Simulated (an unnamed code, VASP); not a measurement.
**Cross-check of BeTe between VASP and the unnamed code**

Wanted: the spread between two codes on one cell, functional and k mesh. The cell is taken from a series of runs on this material, whose earlier steps may have relaxed, scaled, displaced or heated it; both programs get it as it stands.

Calculated with the unnamed code; plane waves, with VASP 6.6.1 beside it; RPBE.

## (1) Set-up

It takes space group F-43m (No. 216, cubic). Conventional cell: a = 5.716 Å, b = 5.716 Å, c = 5.716 Å, α = 90.00°, β = 90.00°, γ = 90.00°. Nearest to Be lie 4 Te at 2.48 Å. Te has 4 Be at 2.48 Å nearest. Farther neighbours and most contacts between anions are not listed.

## (2) VASP: relaxation of cell and atoms, RPBE

The relaxed volume is the usual yardstick between codes: in a stiff, nearly cubic crystal its relative difference is about their pressure difference at one cell divided by the bulk modulus.

Lines of VASP's logs that name or quote its potential files are left out.

INCAR

```
SYSTEM = BeTe
PREC = Accurate
ENCUT = 600
EDIFF = 1E-07
NELM = 120
ISMEAR = 0
SIGMA = 0.02
LREAL = .FALSE.
ALGO = Normal
GGA = RP
NBANDS = 10
LORBIT = 11
LWAVE = .FALSE.
LCHARG = .FALSE.
ISIF = 3
IBRION = 2
NSW = 80
EDIFFG = -0.005
LASPH = .TRUE.
GGA_COMPAT = .FALSE.
NELMIN = 4
EFERMI = MIDGAP
```

POSCAR

```
BeTe
1.0
    0.0000000000      2.8581020000      2.8581020000
    2.8581020000      0.0000000000      2.8581020000
    2.8581020000      2.8581020000      0.0000000000
Be Te
1 1
Direct
    0.0000000000      0.0000000000      0.0000000000
    0.2500000000      0.2500000000      0.2500000000
```

KPOINTS

```
Automatic mesh
0
Gamma
8 8 8
0 0 0
```

Potentials, in the order of the species: Be and Te (PBE family, release 64).

On the command line:

```sh
mpirun -np 1 vasp_std
```

Numbers of over 12 decimals in the logs are rounded to 6 here.

What it wrote:

```text
[banner, memory and clock lines left out]
running    1 mpi-ranks, on    1 nodes
 distrk:  each k-point on    1 cores,    1 groups
 distr:  one band on    1 cores,    1 groups

 POSCAR found type information on POSCAR BeTe
 POSCAR found :  2 types and       2 ions
|                                                                             |
|               ----> ADVICE to this user running VASP <----                  |
|                                                                             |
|     You enforced a specific xc type in the INCAR file but a different       |
|     [... a line on the potential file left out ...]
|     I HOPE YOU KNOW WHAT YOU ARE DOING!                                     |
|                                                                             |

 LDA part: xc-table for (Slater+PW92), standard interpolation
 POSCAR, INCAR and KPOINTS ok, starting setup
 FFT: planning ... GRIDC
 FFT: planning ... GRID_SOFT
 FFT: planning ... GRID
 WAVECAR not read
 entering main loop
       N       E                     dE             d eps       ncg     rms          rms(c)
DAV:   1     0.235413117833E+02    0.23541E+02   -0.36601E+03   580   0.726E+02
DAV:   2    -0.578627034810E+01   -0.29328E+02   -0.28416E+02   782   0.100E+02
DAV:   3    -0.710553931987E+01   -0.13193E+01   -0.13152E+01   736   0.239E+01
DAV:   4    -0.712130344057E+01   -0.15764E-01   -0.15763E-01   762   0.264E+00
DAV:   5    -0.712154833111E+01   -0.24489E-03   -0.24489E-03   728   0.303E-01    0.403E+00
DAV:   6    -0.705788519126E+01    0.63663E-01   -0.84956E-02   706   0.133E+00    0.246E+00
DAV:   7    -0.704300178351E+01    0.14883E-01   -0.84148E-02   676   0.143E+00    0.425E-01
DAV:   8    -0.704496657276E+01   -0.19648E-02   -0.67537E-03   654   0.501E-01    0.601E-02
DAV:   9    -0.704550341969E+01   -0.53685E-03   -0.62657E-04   698   0.153E-01    0.280E-02
DAV:  10    -0.704566257714E+01   -0.15916E-03   -0.23884E-04   650   0.883E-02    0.171E-02
DAV:  11    -0.704567850957E+01   -0.15932E-04   -0.22899E-05   702   0.306E-02    0.871E-03
DAV:  12    -0.704568168141E+01   -0.31718E-05   -0.85352E-06   650   0.183E-02    0.309E-03
DAV:  13    -0.704568171566E+01   -0.34247E-07   -0.10817E-07   684   0.221E-03
   1 F= -.70456817E+01 E0= -.70456817E+01  d E =-.704568E+01
 curvature:   0.00 expect dE= 0.000E+00 dE for cont linesearch  0.000E+00
 trial: gam= 0.00000 g(F)=  0.209E-47 g(S)=  0.599E-04 ort = 0.000E+00 (trialstep = 0.100E+01)
 search vector abs. value=  0.599E-04
 bond charge predicted
       N       E                     dE             d eps       ncg     rms          rms(c)
DAV:   1    -0.704579434349E+01   -0.11266E-03   -0.16454E-03   638   0.176E-01    0.449E-02
DAV:   2    -0.704572504753E+01    0.69296E-04   -0.14883E-04   628   0.597E-02    0.249E-02
DAV:   3    -0.704570680363E+01    0.18244E-04   -0.69721E-05   656   0.352E-02    0.100E-02
DAV:   4    -0.704570580013E+01    0.10035E-05   -0.20121E-06   638   0.884E-03    0.913E-03
DAV:   5    -0.704570508843E+01    0.71169E-06   -0.97984E-07   696   0.500E-03    0.149E-03
DAV:   6    -0.704570518706E+01   -0.98626E-07   -0.67762E-08   392   0.135E-03
   2 F= -.70457052E+01 E0= -.70457052E+01  d E =-.234714E-04
 trial-energy change:   -0.000023  1 .order   -0.000027   -0.000060    0.000007
 step:   0.8667(harm=  0.8989)  dis= 0.00000  next Energy=    -7.045706 (dE=-0.239E-04)
 reached required accuracy - stopping structural energy minimisation
```

Hardware: 1 MPI rank of Intel Xeon Platinum 8375C at 2.90GHz (Ice Lake), shared host.

Parts of OUTCAR (step 2):

```text
ion  position               nearest neighbor table
   1  0.000  0.000  0.000-   2 2.48   2 2.48   2 2.48   2 2.48
   2  0.250  0.250  0.250-   1 2.48   1 2.48   1 2.48   1 2.48

  LATTYP: Found a face centered cubic cell.
 ALAT       =     5.7162040000

 Subroutine GETGRP returns: Found 24 space group operations
 (whereof 24 operations were pure point group operations)

The static configuration has the point symmetry T_d .

 Found     29 irreducible k-points:

   k-points           NKPTS =     29   k-points in BZ     NKDIM =     29   number of bands    NBANDS=     10

   dimension x,y,z NGX =    32 NGY =   32 NGZ =   32
   dimension x,y,z NGXF=    64 NGYF=   64 NGZF=   64

   ENCUT  =  600.0 eV  44.10 Ry    6.64 a.u.   8.07  8.07  8.07*2*pi/ulx,y,z

   NELECT =       8.0000    total number of electrons

 k-points in reciprocal lattice and weights: Automatic mesh
   0.00000000  0.00000000  0.00000000       0.002
   0.12500000  0.00000000  0.00000000       0.016
   0.25000000  0.00000000  0.00000000       0.016
   0.37500000  0.00000000  0.00000000       0.016
   0.50000000  0.00000000  0.00000000       0.008
   0.12500000  0.12500000  0.00000000       0.012
   0.25000000  0.12500000  0.00000000       0.047
   0.37500000  0.12500000  0.00000000       0.047
   0.50000000  0.12500000  0.00000000       0.047
[...]
-0.37500000  0.50000000  0.12500000       0.023
  -0.25000000  0.50000000  0.25000000       0.012

 average (electrostatic) potential at core
       1 -35.3396       2 -89.2280

 E-fermi :   5.7667

 k-point     1 :       0.0000    0.0000    0.0000
  band No.  band energies     occupation
      1      -7.3006      2.00000
      2       4.6746      2.00000
      3       4.6746      2.00000
      4       4.6746      2.00000
      5       8.2516      0.00000
      6       8.3468      0.00000
      7       8.3468      0.00000
      8       8.3468      0.00000
      9      13.0848      0.00000
    ...

 k-point     2 :       0.1250    0.0000    0.0000
  band No.  band energies     occupation
      1      -7.1629      2.00000
      2       3.4286      2.00000
      3       4.4598      2.00000
      4       4.4598      2.00000
      5       8.1755      0.00000
      6       8.6674      0.00000
      7       8.6674      0.00000
      8       9.5872      0.00000
      9      13.5100      0.00000
    ...

 k-point     3 :       0.2500    0.0000    0.0000
  band No.  band energies     occupation
      1      -6.7854      2.00000
      2       1.5280      2.00000
      3       4.0522      2.00000
      4       4.0522      2.00000
      5       7.9340      0.00000
      6       9.1785      0.00000
      7       9.1785      0.00000
      8      11.5391      0.00000
      9      13.6986      0.00000
    ...

  Total       -0.0032362     -0.0032362     -0.0032362      0.0000000     -0.0000000      0.0000000
  in kB       -0.1108114     -0.1108114     -0.1108114      0.0000000     -0.0000000      0.0000000
  external PRESSURE =      -0.1108114 kB  Pullay stress =       0.0000000 kB

  energy-cutoff  :      600.00
  volume of cell :       46.79
      direct lattice vectors                 reciprocal lattice vectors
    -0.000000000  2.860084846  2.860084846    -0.174819989  0.174819989  0.174819989
     2.860084846  0.000000000  2.860084846     0.174819989 -0.174819989  0.174819989
     2.860084846  2.860084846 -0.000000000     0.174819989  0.174819989 -0.174819989

 POSITION                                       TOTAL-FORCE (eV/Angst)
 -----------------------------------------------------------------------------------
      5.72017      5.72017      5.72017         0.000000      0.000000      0.000000
      1.43004      1.43004      1.43004        -0.000000     -0.000000     -0.000000
 -----------------------------------------------------------------------------------
    total drift:                                0.000000      0.000000      0.000000

  FREE ENERGIE OF THE ION-ELECTRON SYSTEM (eV)
  ---------------------------------------------------
  free  energy   TOTEN  =        -7.0457051871 eV

  energy  without entropy=       -7.0457051871  energy(sigma->0) =       -7.04570519

 reached required accuracy - stopping structural energy minimisation

 total charge
# of ion       s       p       d       tot
------------------------------------------
    1        0.367   0.532   0.000   0.898
    2        1.330   2.124   0.030   3.483
--------------------------------------------------
tot          1.697   2.655   0.030   4.382

[... 3 further parts left out ...]
```

CONTCAR:

```
BeTe
   1.00000000000000
    -0.0000000000000000    2.8600848458184909    2.8600848458184909
     2.8600848458184909    0.0000000000000000    2.8600848458184909
     2.8600848458184909    2.8600848458184909   -0.0000000000000000
  Be              Te
     1     1
Direct
     1.0000000000000000    1.0000000000000000    1.0000000000000000
     0.2500000000000000    0.2500000000000000    0.2500000000000000
```

The run keeps the 24 symmetry operations of its start, so it cannot find a distortion of lower symmetry.

## (3) the unnamed code: relaxation of cell and atoms, RPBE

The unnamed code runs on its default PAW (the set named soft_2) files.

The same cell, functional, mesh and smearing now go to the unnamed code, which takes its cutoff from its data sets.

input.yaml

```yaml
crystal:
  lattice:
    - [0.0, 2.8581015042, 2.8581015042]
    - [2.8581015042, 0.0, 2.8581015042]
    - [2.8581015042, 2.8581015042, 0.0]
  atoms:
    - { symbol: Be, position: [0.0, 0.0, 0.0] }
    - { symbol: Te, position: [0.25, 0.25, 0.25] }
kpoints:
  mp_grid: { grid: [8, 8, 8] }
hamiltonian:
  xc: rpbe
scf:
  occupations: { method: gaussian, width: 0.02 }
output:
  forces: true
  stress: true
  eigenvalues: true
relax:
  adjacent_minimum: "off"
  f_tol: 0.005
  max_steps: 80
  cell: { stress_tol: 0.05 }
```

On the command line:

```sh
dft run input.yaml --threads 2 --pin off --max-ram 5120MiB --backend cpu --events-out ev --progress --plain --runs-dir out
```

What it wrote:

```text
Engine: dft, aarch64-unknown-linux-gnu
Pseudopotentials: kind: paw
Pseudopotential: Be, paw, valence charge 2, recommended cutoff 420 eV (normal), Be.paw
Pseudopotential: Te, paw, valence charge 16, recommended cutoff 420 eV (normal), Te.paw
Functional definition: RPBE
  parameter kappa = 0.804
  parameter beta = 0.066725
  exchange = rpbe_x(kappa = kappa, mu = beta*pi^2/3)
  correlation = pbe_c(beta = beta)
Crystal: 2 atoms, lattice volume = 46.694 Å³
Basis set: ecut = 420 eV, 941 PW (Γ), exchange–correlation on 60×60×60 points (8 copies of the dense FFT grid, shifted against one another)
Bands: 13, of which v1, the nominal top of the filled ones, is band 9 counted from 1 (8 counted from 0)
Symmetry: 24 space group operations
Space group: F-43m (ITA 216), of the structure as read, at distance tolerance 3.6e-5 Å
k-points: 29 of 512 (time reversal used)
Non-local potential: Be, projectors of the file, l = 0: 2, l = 1: 2, l = 2: 1
Non-local potential: Te, projectors of the file, l = 0: 2, l = 1: 2, l = 2: 2, l = 3: 2
PAW form: soft (Blöchl's): semilocal exchange-correlation on the pseudo side does not see the compensation charge
PAW frozen core: Be, regenerated for the run's functional, and the local potential with it (the file was generated under x = pbe(κ = 0.804, μ = 0.219515), c = pbe(β = 0.066725))
PAW frozen core: Te, regenerated for the run's functional, and the local potential with it (the file was generated under x = pbe(κ = 0.804, μ = 0.219515), c = pbe(β = 0.066725))
PAW one-centre angular grid: Be, 110 points (default); XC on 64 Gauss nodes
PAW one-centre angular grid: Te, 590 points (default); XC on 64 Gauss nodes
Initial density: superposition of atomic densities (neutral atoms: chi_scale 0, normalization atom), corrected by the library's trained network
Initial wavefunctions: pseudopotential atomic-orbital guess
Functional: x = rpbe, c = pbe(β = 0.066725)
SCF iter   1: F=—  HF=-7083.246828 eV  |F-HF|=—  |Δ(HF+E_count)|=         —  Δρ=1.59e-3  dr2=1.13e-3  ethr=1.77e-3  ⟨swp⟩=7.3  Hψ=2491  notcnv=0
preconditioner: auto → none  [insulator: Δε(μ)=2.180 eV  Ē_g=10.113 eV  σ=0.020 eV  W_gap=1.00  n_scr=14 (ndim 8)  ℏωp=15.4 eV  f_vac=0.013  D(μ)=0.00/eV (n_scr^D=0)  ε∞_Penn≈3.3]
SCF iter   2: F=—  HF=-7083.246865 eV  |F-HF|=—  |Δ(HF+E_count)|=   3.71e-5  Δρ=8.58e-4  dr2=3.56e-4  ethr=6.30e-6  ⟨swp⟩=2.3  Hψ=986  notcnv=0
SCF iter   3: F=—  HF=-7083.246915 eV  |F-HF|=—  |Δ(HF+E_count)|=   4.93e-5  Δρ=4.54e-4  dr2=6.16e-5  ethr=1.98e-6  ⟨swp⟩=2.2  Hψ=454  notcnv=0
SCF iter   4: F=—  HF=-7083.247009 eV  |F-HF|=—  |Δ(HF+E_count)|=   9.39e-5  Δρ=1.03e-4  dr2=9.67e-6  ethr=3.42e-7  ⟨swp⟩=2.0  Hψ=512  notcnv=0
SCF iter   5: F=—  HF=-7083.247006 eV  |F-HF|=—  |Δ(HF+E_count)|=   2.72e-6  Δρ=1.33e-5  dr2=1.38e-7  ethr=5.37e-8  ⟨swp⟩=2.1  Hψ=505  notcnv=0
SCF iter   6: F=-7083.247006 eV  HF=-7083.247006 eV  |F-HF|=7.42e-9  |Δ(HF+E_count)|=   5.92e-8  Δρ=3.14e-6  dr2=8.42e-9  ethr=5.56e-10  ⟨swp⟩=6.4  Hψ=1722  notcnv=0
SCF 1 converged in 6 iterations: F = -7083.247006 eV  dr2 = 8.42e-9
  greatest PAW one-centre occupation: 0.997 electrons in one spin orbital (limit 2), on the Te atom at site 1 (counted from 0), in its partial waves of l = 2
relax step   1: F+E_penalty+E_count = -7083.24700608 eV  Δ(F+E_penalty+E_count) = +0.000e0 eV  max|allowed force component| = 1.492e-16 eV/Å  Δτ_max = 0.0000 Å  P = +0.012 GPa  Ω = 46.694 Å³  (6 SCF iters, dr2 threshold 1.00e-7 eV, accepted)
Initial density: handed on by an earlier stage of this run
Initial wavefunctions: pseudopotential atomic-orbital guess (no wavefunctions were taken with the density)
iter 1 solved again at ethr=1.32e-6 eV; its pass at ethr=3.10e-3 eV (dr2=2.38e-4 eV) is discarded
SCF iter   1: F=—  HF=-7083.247018 eV  |F-HF|=—  |Δ(HF+E_count)|=         —  Δρ=3.42e-6  dr2=9.39e-9  ethr=1.32e-6  ⟨swp⟩=2.2  Hψ=3339  notcnv=0
eigensolver tolerance schedule: the retry pair's looser diagonalisation over-reported the residual by 25395.18 of it (diagonalisation noise at an unbounded share of the residual, at the tolerance the schedule requests for it); recorded, not acted on — ethr = c·dr2/N_el stays at c = 1.0e-1
preconditioner: auto → none  [insulator: Δε(μ)=2.193 eV  Ē_g=10.112 eV  σ=0.020 eV  W_gap=1.00  n_scr=14 (ndim 8)  ℏωp=15.4 eV  f_vac=0.016  D(μ)=0.00/eV (n_scr^D=0)  ε∞_Penn≈3.3]
SCF iter   2: F=—  HF=-7083.247006 eV  |F-HF|=—  |Δ(HF+E_count)|=   1.14e-5  Δρ=1.60e-6  dr2=8.50e-10  ethr=5.21e-11  ⟨swp⟩=3.1  Hψ=772  notcnv=0
SCF iter   3: F=—  HF=-7083.247006 eV  |F-HF|=—  |Δ(HF+E_count)|=  5.18e-11  Δρ=8.95e-7  dr2=2.42e-10  ethr=4.72e-12  ⟨swp⟩=1.6  Hψ=405  notcnv=0
SCF iter   4: F=-7083.247006 eV  HF=-7083.247006 eV  |F-HF|=3.64e-12  |Δ(HF+E_count)|=  1.27e-10  Δρ=1.80e-7  dr2=9.50e-12  ethr=1.00e-12  ⟨swp⟩=5.4  Hψ=2022  notcnv=0
SCF 2 converged in 4 iterations: F = -7083.247006 eV  dr2 = 9.50e-12
relax step   2: F+E_penalty+E_count = -7083.24700609 eV  Δ(F+E_penalty+E_count) = -4.515e-9 eV  max|allowed force component| = 1.492e-16 eV/Å  Δτ_max = 0.0000 Å  P = +0.012 GPa  Ω = 46.694 Å³  stress off target by 1.20e-2 GPa  SCF on the basis re-selected at this cell (its energy is not comparable with the rows above)  (4 SCF iters)
basis re-selected at this cell: Δ(F+E_penalty+E_count) = -4.515e-9 eV, ΔP = +0.000 GPa vs the last step (what re-selecting the basis moved, of the pressure what is left beyond the Pulay correction that the steps carried, after the strain that the cell walked since its last selection, with what the two solves' SCF thresholds leave and, on support functions, any second-order correction that the steps lacked; it is no m [...]
SCF converged after 4 iterations
Free energy (F): -7083.247006 eV
Harris-Foulkes:  -7083.247006 eV  (|F-HF|=3.64e-12)
Internal energy: -7083.247006 eV  (E = F + TS)
E sigma→0 (E₀):  -7083.247006 eV
Fermi energy:    8.011324 eV
--- Per-component energies (eV) ---
  E_band       = -274.831363
  E_kinetic    = 198.405513
  E_local      = -1405.767582  (includes V_loc(G=0)·N_el)
  E_nonlocal   = -306.377309
  E_hartree    = 872.096970
  E_xc         = -143.062125
  E_vxc        = -123.284692  (∫ρ·V_xc dr)
  E_paw        = -4732.391986  (= ΣΔE_a)
  E_vpaw       = -382.001051  (= ΣTr[D̂ρ^β])
  E_aug_tail   = -0.000145  (compensation charges beyond the density's cutoff)
  E_ewald      = -1566.104892
  E_core_change = -0.045450  (= ΣΔE_core)
  E_smearing   = -0.000000  (= −TS)
  E_closure    = 0.000000  (closes the sum)
  Σ components = -7083.247006   (vs F -7083.247006, Δ=0.00e0)
--- Forces (eV/Å), atoms counted from 1 ---
  atom   1  Be     0.00000000     0.00000000    -0.00000000
  atom   2  Te     0.00000000    -0.00000000    -0.00000000
  max |Σ_I F_I| component: 3.31e-16 eV/Å
--- Stress (GPa, compression-positive) ---
        0.011999      -0.000000      -0.000000
       -0.000000       0.011999       0.000000
       -0.000000       0.000000       0.011999
  P = ⅓ Tr σ = 0.0120 GPa (0.120 kbar)
--- Band table (eV; the first three rows and the last of 29) ---
  k-point 0: bands = [... 5 lower, -5.0733, 6.9150, 6.9150, 6.9150, 10.5169, 10.6032, 10.6032, 10.6032]
  k-point 1: bands = [... 5 lower, -4.9353, 5.6688, 6.6999, 6.6999, 10.4348, 10.9256, 10.9256, 11.8509]
  k-point 2: bands = [... 5 lower, -4.5569, 3.7656, 6.2916, 6.2916, 10.1933, 11.4404, 11.4404, 13.8052]
  k-point 28: bands = [... 5 lower, -3.3604, 2.5173, 3.4815, 3.9453, 12.2859, 12.4536, 12.6016, 12.9474]
--- Relaxed structure (1 steps of the walk, 1 accepted, 1 SCFs on fresh bases) ---
  F+E_penalty+E_count = -7083.24700609 eV   max|allowed force component| = 1.492e-16 eV/Å   (the final SCF, on the basis selected at the relaxed cell)
  cell:  # Å, volume = 46.6942 Å³
    - [0.0, 2.8581015042, 2.8581015042]
    - [2.8581015042, 0.0, 2.8581015042]
    - [2.8581015042, 2.8581015042, 0.0]
  atoms:
    - { symbol: Be, position: [0.0, 0.0, 0.0] }
    - { symbol: Te, position: [0.25, 0.25, 0.25] }
```

Wall time 2.5 s (2 threads of Arm Neoverse V2, shared host).

The column dr2 measures how far the density is from self-consistency, as an energy; F and HF (Harris–Foulkes) agree once it is small.

## (4) Side by side

Known differences besides the potentials themselves: the data sets hold 18 valence electrons in the unnamed code (on its default PAW (the set named soft_2) files) and 8 in VASP; the cutoff is 420 eV in the unnamed code and 600 eV in VASP; the unnamed code makes its cores anew for this functional, VASP keeps those of its PBE data sets; the unnamed code adds a Pulay correction to the stress that steers its cell, VASP none. Total energies have different zeros and are not compared.

Compared:

```
                                         quantity  unnamed  VASP  difference
                                      volume (Å³)   46.69  46.79     -0.21 %
edge a after relaxation, in the typed setting (Å)   4.042  4.045     -0.07 %
```

## (5) What came out

| Quantity | Value |
| --- | --- |
| difference in volume (relaxation of cell and atoms, RPBE) | -0.21 % |

What this shows: The difference in volume is -0.21 % (relaxation of cell and atoms, RPBE), within the 1.2 % picked in this series as the mark of a large difference, as far as the stopping tolerances let one tell. The data sets hold unlike numbers of valence electrons (18 in the unnamed code and 8 in VASP), so part of the differences may come from the potentials. 1 further pair of this series is not shown here. How closely two codes agree says nothing of how well the functional describes the real material.

[Lines on the potential files, build, host, timing and source positions are cut from VASP's logs without a mark.]

[Logs are printed without paths, hosts, clocks, repeated set-up lines and the standing remarks that a program may print on its own settings, such as how far it seeks lower states.]

[Hosts, paths, dates, database ids (printed as entryN), source tags and the programs' standing remarks are cut or masked in the printed files.]

[VASP runs that did not converge can be left out without a line of their own.]
